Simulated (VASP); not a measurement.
# Ge (Fd-3m) in VASP: single point with r2SCAN

Aim: the single point of Ge with r2SCAN.

Program: VASP 6.6.1. These are calculated values, not measurements. Logs are shortened: lines on timing, memory, paths and dates and some standing lists are left out, and cuts for length are marked.

### 1 The cell of the first run

It takes space group Fd-3m (No. 227, cubic). The conventional cell has a = 5.545 Å, b = 5.545 Å, c = 5.545 Å, α = 90.00°, β = 90.00°, γ = 90.00°. Around Ge (site symmetry -43m) lie 4 Ge at 2.40 Å.

### 2 Single point, r2SCAN (hydrostatic strain -2%)

POSCAR

```
Ge
1.0
    0.0000000000      2.7723318000      2.7723318000
    2.7723318000      0.0000000000      2.7723318000
    2.7723318000      2.7723318000      0.0000000000
Ge
2
Direct
    0.5000000000      0.5000000000      0.5000000000
    0.7500000000      0.7500000000      0.7500000000
```

INCAR.step1

```
PREC = Accurate ; ENCUT = 520
ISMEAR = 0 ; SIGMA = 0.01
LREAL = F ; LASPH = T
NELM = 60 ; NBANDS = 21
GGA = PE ; ALGO = Normal
EDIFF = 1E-4 ; LWAVE = T
LCHARG = F ; LUSENCCL = F
```

INCAR.step2

```
PREC = Accurate ; ENCUT = 520
EDIFF = 1E-6 ; ISMEAR = 0
SIGMA = 0.01 ; LREAL = F
LASPH = T ; NELM = 60
ALGO = Normal ; ISIF = 2
LWAVE = F ; LCHARG = F
METAGGA = R2SCAN ; LMIXTAU = T
NBANDS = 21 ; ISTART = 1
LUSENCCL = F
```

KPOINTS

```
regular mesh
0
Gamma
  6 6 6
```

Potentials or basis: VASP PAW PBE potentials, release 64 (Ge_d).

Command:

```console
$ cat potpaw_PBE.64/Ge_d/POTCAR > POTCAR
$ cp INCAR.step1 INCAR
$ mpirun -np 1 vasp_std > vasp.out
$ cp INCAR.step2 INCAR
$ mpirun -np 1 vasp_std > vasp.out
```

OUTCAR:

```text
PREC = Accurate
   ENCUT = 520
   EDIFF = 1E-6
   ISMEAR = 0
   LREAL = F
   LASPH = T
   NELM = 60
   ISIF = 2
   METAGGA = R2SCAN
   ISTART = 1

 ion  position               nearest neighbor table
   1  0.500  0.500  0.500-   2 2.40   2 2.40   2 2.40   2 2.40
   2  0.750  0.750  0.750-   1 2.40   1 2.40   1 2.40   1 2.40

  LATTYP: Found a face centered cubic cell.
 ALAT       =     5.5446636000

  Lattice vectors:

 A1 = (   0.0000000000,   2.7723318000,   2.7723318000)
 A2 = (   2.7723318000,   0.0000000000,   2.7723318000)
 A3 = (   2.7723318000,   2.7723318000,   0.0000000000)

Analysis of symmetry for initial positions (statically):
=====================================================================
 Subroutine PRICEL returns:
 Original cell was already a primitive cell.

 Routine SETGRP: Setting up the symmetry group for a
 face centered cubic supercell.

 Subroutine GETGRP returns: Found 48 space group operations
 (whereof 24 operations were pure point group operations)
 out of a pool of 48 trial point group operations.

The static configuration has the point symmetry T_d .
 The point group associated with its full space group is O_h .

Analysis of symmetry for dynamics (positions and initial velocities):
=====================================================================
 Subroutine PRICEL returns:
 Original cell was already a primitive cell.

 Routine SETGRP: Setting up the symmetry group for a
 face centered cubic supercell.

 Subroutine GETGRP returns: Found 48 space group operations
 (whereof 24 operations were pure point group operations)
 out of a pool of 48 trial point group operations.

The dynamic configuration has the point symmetry T_d .
 The point group associated with its full space group is O_h .

 Subroutine INISYM returns: Found 48 space group operations
 (whereof 24 operations are pure point group operations),
 and found     1 'primitive' translations

----------------------------------------------------------------------------------------

                                     Primitive cell

  volume of cell :      42.6153

  direct lattice vectors                    reciprocal lattice vectors
     0.000000000  2.772331800  2.772331800    -0.180353593  0.180353593  0.180353593
     2.772331800  0.000000000  2.772331800     0.180353593 -0.180353593  0.180353593
     2.772331800  2.772331800  0.000000000     0.180353593  0.180353593 -0.180353593

  length of vectors
     3.920669231  3.920669231  3.920669231     0.312381586  0.312381586  0.312381586

  position of ions in fractional coordinates (direct lattice)
     0.500000000  0.500000000  0.500000000
     0.750000000  0.750000000  0.750000000

  ion indices of the primitive-cell ions
   primitive index   ion index
                 1           1
                 2           2

----------------------------------------------------------------------------------------

 KPOINTS: regular mesh

Automatic generation of k-mesh.
 Grid dimensions read from file:
 generate k-points for:    6    6    6

 Generating k-lattice:

  Cartesian coordinates                     Fractional coordinates (reciprocal lattice)
    -0.030058932  0.030058932  0.030058932     0.166666667  0.000000000  0.000000000
     0.030058932 -0.030058932  0.030058932     0.000000000  0.166666667  0.000000000
     0.030058932  0.030058932 -0.030058932     0.000000000  0.000000000  0.166666667

  Length of vectors
     0.052063598  0.052063598  0.052063598

  Shift w.r.t. Gamma in fractional coordinates (k-lattice)
     0.000000000  0.000000000  0.000000000

 Subroutine IBZKPT returns following result:
 ===========================================

 Found     16 irreducible k-points:

 Following reciprocal coordinates:
            Coordinates               Weight
  0.000000  0.000000  0.000000      1.000000
  0.166667  0.000000  0.000000      8.000000
  0.333333  0.000000  0.000000      8.000000
  0.500000  0.000000  0.000000      4.000000
  0.166667  0.166667  0.000000      6.000000
  0.333333  0.166667  0.000000     24.000000
[... 8 lines left out ...]
 -0.333333  0.333333  0.166667     24.000000
 -0.333333  0.500000  0.166667     12.000000
   k-points           NKPTS =     16   k-points in BZ     NKDIM =     16   number of bands    NBANDS=     21
   number of dos      NEDOS =    301   number of ions     NIONS =      2
   total plane-waves  NPLWV =  27000
   dimension x,y,z NGX =    30 NGY =   30 NGZ =   30
   dimension x,y,z NGXF=    60 NGYF=   60 NGZF=   60
   ions per type =               2
   NGX,Y,Z   is equivalent  to a cutoff of  12.72, 12.72, 12.72 a.u.
   NGXF,Y,Z  is equivalent  to a cutoff of  25.44, 25.44, 25.44 a.u.
 SYSTEM =  unknown system
   PREC   = accura    normal or accurate (medium, high low for compatibility)
   ISTART =      1    job   : 0-new  1-cont  2-samecut
   ICHARG =      0    charge: 1-file 2-atom 10-const
   ISPIN  =      1    spin polarized calculation?
   LNONCOLLINEAR =      F non collinear calculations
   LSORBIT =      F    spin-orbit coupling
   LASPH  =      T    aspherical Exc in radial PAW
   ENCUT  =  520.0 eV  38.22 Ry    6.18 a.u.   7.29  7.29  7.29*2*pi/ulx,y,z
   NELM   =     60;   NELMIN=  2; NELMDL=  0     # of ELM steps
   EDIFF  = 0.1E-05   stopping-criterion for ELM
   LREAL  =      F    real-space projection
   EDIFFG = 0.1E-04   stopping-criterion for IOM
   NSW    =      0    number of steps for IOM
   IBRION =     -1    ionic relax: 0-MD 1-quasi-New 2-CG
   NFREE  =      0    steps in history (QN), initial steepest desc. (CG)
   ISIF   =      2    stress and relaxation
   ISYM   =      2    0-nonsym 1-usesym 2-fastsym
   POTIM  = 0.5000    time-step for ionic-motion
   TEBEG  =    0.0;   TEEND  =   0.0 temperature during run
   PSTRESS=    0.0 pullay stress
   NELECT =      28.0000    total number of electrons
   NUPDOWN=      -1.0000    fix difference up-down
   EMIN   =  10.00;   EMAX   =-10.00  energy-range for DOS
   EFERMI =   0.00;   METHOD = LEGACY
   ISMEAR =     0;   SIGMA  =   0.01  broadening in eV -4-tet -1-fermi 0-gaus
   EFERMI_NEDOS =   21; number of points for ismear=-14 and -15
   IALGO  =     38    algorithm
   IMIX   =      4    mixing-type and parameters
     AMIX     =   0.40;   BMIX     =  1.00
     AMIX_MAG =   1.60;   BMIX_MAG =  1.00
  volume/ion in A,a.u.               =      21.31       143.79
  Fermi-wavevector in a.u.,A,eV,Ry     =   1.423221  2.689497 27.559385  2.025558
  Thomas-Fermi vector in A             =   2.543841
   LORBIT       =      0    0 simple, 1 ext, 2 COOP (PROOUT), +10 PAW based schemes
   METAGGA = R2SCAN    functional components
   LHFCALC =     F    Hartree Fock is set to
   AEXX    =    0.0000 exact exchange contribution
   IVDW    =     0    specifies the selected vdW correction
   LEPSILON=     F    determine dielectric tensor
   LRPA    =     F    only Hartree local field effects (RPA)
 non-spin polarized calculation
 Gauss-broadening in eV      SIGMA  =   0.01
  energy-cutoff  :      520.00
  volume of cell :       42.62
 maximum number of plane-waves:      1167
 NGX is ok and might be reduce to    30
   NGX = 15   NGY = 15   NGZ = 15

 number of electron      27.9999993 magnetization

 Free energy of the ion-electron system (eV)
  ---------------------------------------------------
  ext. energy  EPLUGINS =         0.00000000
  ---------------------------------------------------
  free energy    TOTEN  =       -27.65200307 eV

  energy without entropy =      -27.65200307  energy(sigma->0) =      -27.65200307

 E-fermi :   5.5455     XC(G=0): -11.1353

 val. band max:        5.4256493897   @ k =   0.0000   0.0000   0.0000
 cond. band min:       6.0768165186   @ k =   0.5000   0.0000   0.0000
 fundamental gap:      0.6511671289
 Fermi energy:         5.5454501434

 k-point     1 :       0.0000    0.0000    0.0000
  band No.  band energies     occupation
      1     -20.1667      2.00000
      2     -20.1667      2.00000
      3     -20.1666      2.00000
      4     -20.1222      2.00000
      5     -20.1222      2.00000
      6     -19.8687      2.00000
[... 13 lines left out ...]
     20      15.5123      0.00000
     21      15.5123      0.00000

 k-point     2 :       0.1667    0.0000    0.0000
  band No.  band energies     occupation
      1     -20.1813      2.00000
      2     -20.1813      2.00000
      3     -20.1616      2.00000
      4     -20.1005      2.00000
      5     -20.1005      2.00000
      6     -19.8849      2.00000
[... 13 lines left out ...]
     20      14.3234      0.00000
     21      14.3234      0.00000

 k-point     3 :       0.3333    0.0000    0.0000
  band No.  band energies     occupation
      1     -20.1933      2.00000
      2     -20.1933      2.00000
      3     -20.1514      2.00000
      4     -20.0771      2.00000
      5     -20.0771      2.00000
      6     -19.8993      2.00000
[... 13 lines left out ...]
     20      15.0604      0.00000
     21      15.0604      0.00000

 k-point     4 :       0.5000    0.0000    0.0000
  band No.  band energies     occupation
      1     -20.1958      2.00000
      2     -20.1958      2.00000
      3     -20.1462      2.00000
      4     -20.0710      2.00000
      5     -20.0710      2.00000
      6     -19.9016      2.00000
[... 13 lines left out ...]
     20      17.6362      0.00000
     21      17.6363      0.00000

 k-point     5 :       0.1667    0.1667    0.0000
  band No.  band energies     occupation
      1     -20.1788      2.00000
      2     -20.1779      2.00000
      3     -20.1779      2.00000
      4     -20.1024      2.00000
      5     -20.0757      2.00000
      6     -19.9285      2.00000
[... 13 lines left out ...]
     20      14.7376      0.00000
     21      16.0251      0.00000
[... 190 lines left out ...]
     20      18.4355      0.00000
     21      19.2939      0.00000

 k-point    14 :       0.5000    0.3333    0.1667
  band No.  band energies     occupation
      1     -20.2139      2.00000
      2     -20.2108      2.00000
      3     -20.1203      2.00000
      4     -20.0515      2.00000
      5     -20.0090      2.00000
      6     -19.9927      2.00000
[... 13 lines left out ...]
     20      16.3114      0.00000
     21      19.0240      0.00000

 k-point    15 :      -0.3333    0.3333    0.1667
  band No.  band energies     occupation
      1     -20.2264      2.00000
      2     -20.2139      2.00000
      3     -20.0937      2.00000
      4     -20.0298      2.00000
      5     -20.0012      2.00000
      6     -19.9942      2.00000
[... 13 lines left out ...]
     20      18.3217      0.00000
     21      18.4836      0.00000

 k-point    16 :      -0.3333    0.5000    0.1667
  band No.  band energies     occupation
      1     -20.2207      2.00000
      2     -20.2207      2.00000
      3     -20.0692      2.00000
      4     -20.0692      2.00000
      5     -19.9835      2.00000
      6     -19.9835      2.00000
[... 13 lines left out ...]
     20      17.6160      0.00000
     21      19.5601      0.00000

------------------------ aborting loop because EDIFF is reached ----------------------------------------

  FORCE on cell =-STRESS in cart. coord.  units (eV):
  Direction    XX          YY          ZZ          XY          YZ          ZX
  --------------------------------------------------------------------------------------
  -------------------------------------------------------------------------------------
  Total        1.5561323      1.5561323      1.5561323     -0.0000000     -0.0000000      0.0000000
  in kB       58.5047999     58.5047999     58.5047999     -0.0000000     -0.0000000      0.0000000
  external PRESSURE =      58.5047999 kB  Pullay stress =       0.0000000 kB

 VOLUME and BASIS-vectors are now :
 -----------------------------------------------------------------------------
  energy-cutoff  :      520.00
  volume of cell :       42.62
      direct lattice vectors                 reciprocal lattice vectors
     0.000000000  2.772331800  2.772331800    -0.180353593  0.180353593  0.180353593
     2.772331800  0.000000000  2.772331800     0.180353593 -0.180353593  0.180353593
     2.772331800  2.772331800  0.000000000     0.180353593  0.180353593 -0.180353593

 POSITION                                       TOTAL-FORCE (eV/Angst)
 -----------------------------------------------------------------------------------
      2.77233      2.77233      2.77233         0.000000      0.000000      0.000000
      4.15850      4.15850      4.15850         0.000000     -0.000000     -0.000000
 -----------------------------------------------------------------------------------
    total drift:                                0.000000     -0.000000     -0.000000

  FREE ENERGIE OF THE ION-ELECTRON SYSTEM (eV)
  ---------------------------------------------------
  free  energy   TOTEN  =       -27.6520030676 eV

  energy  without entropy=      -27.6520030676  energy(sigma->0) =      -27.65200307
```

It took 22 s on 1 × NVIDIA H100 80GB with 1 thread of Intel Xeon Platinum 8481C at 2.70GHz (Sapphire Rapids), shared host; peak memory 1.2 GiB.

Results:

| Item | Value |
| --- | --- |
| Free energy | -27.6520 eV |
| Pressure | 5.9 GPa |
| Band gap on the k mesh | 0.65 eV, indirect (least direct gap 1.00 eV) |

Caveat: the PAW data sets were made with another functional, which shifts forces and pressure a little. A k mesh can miss the band edges.
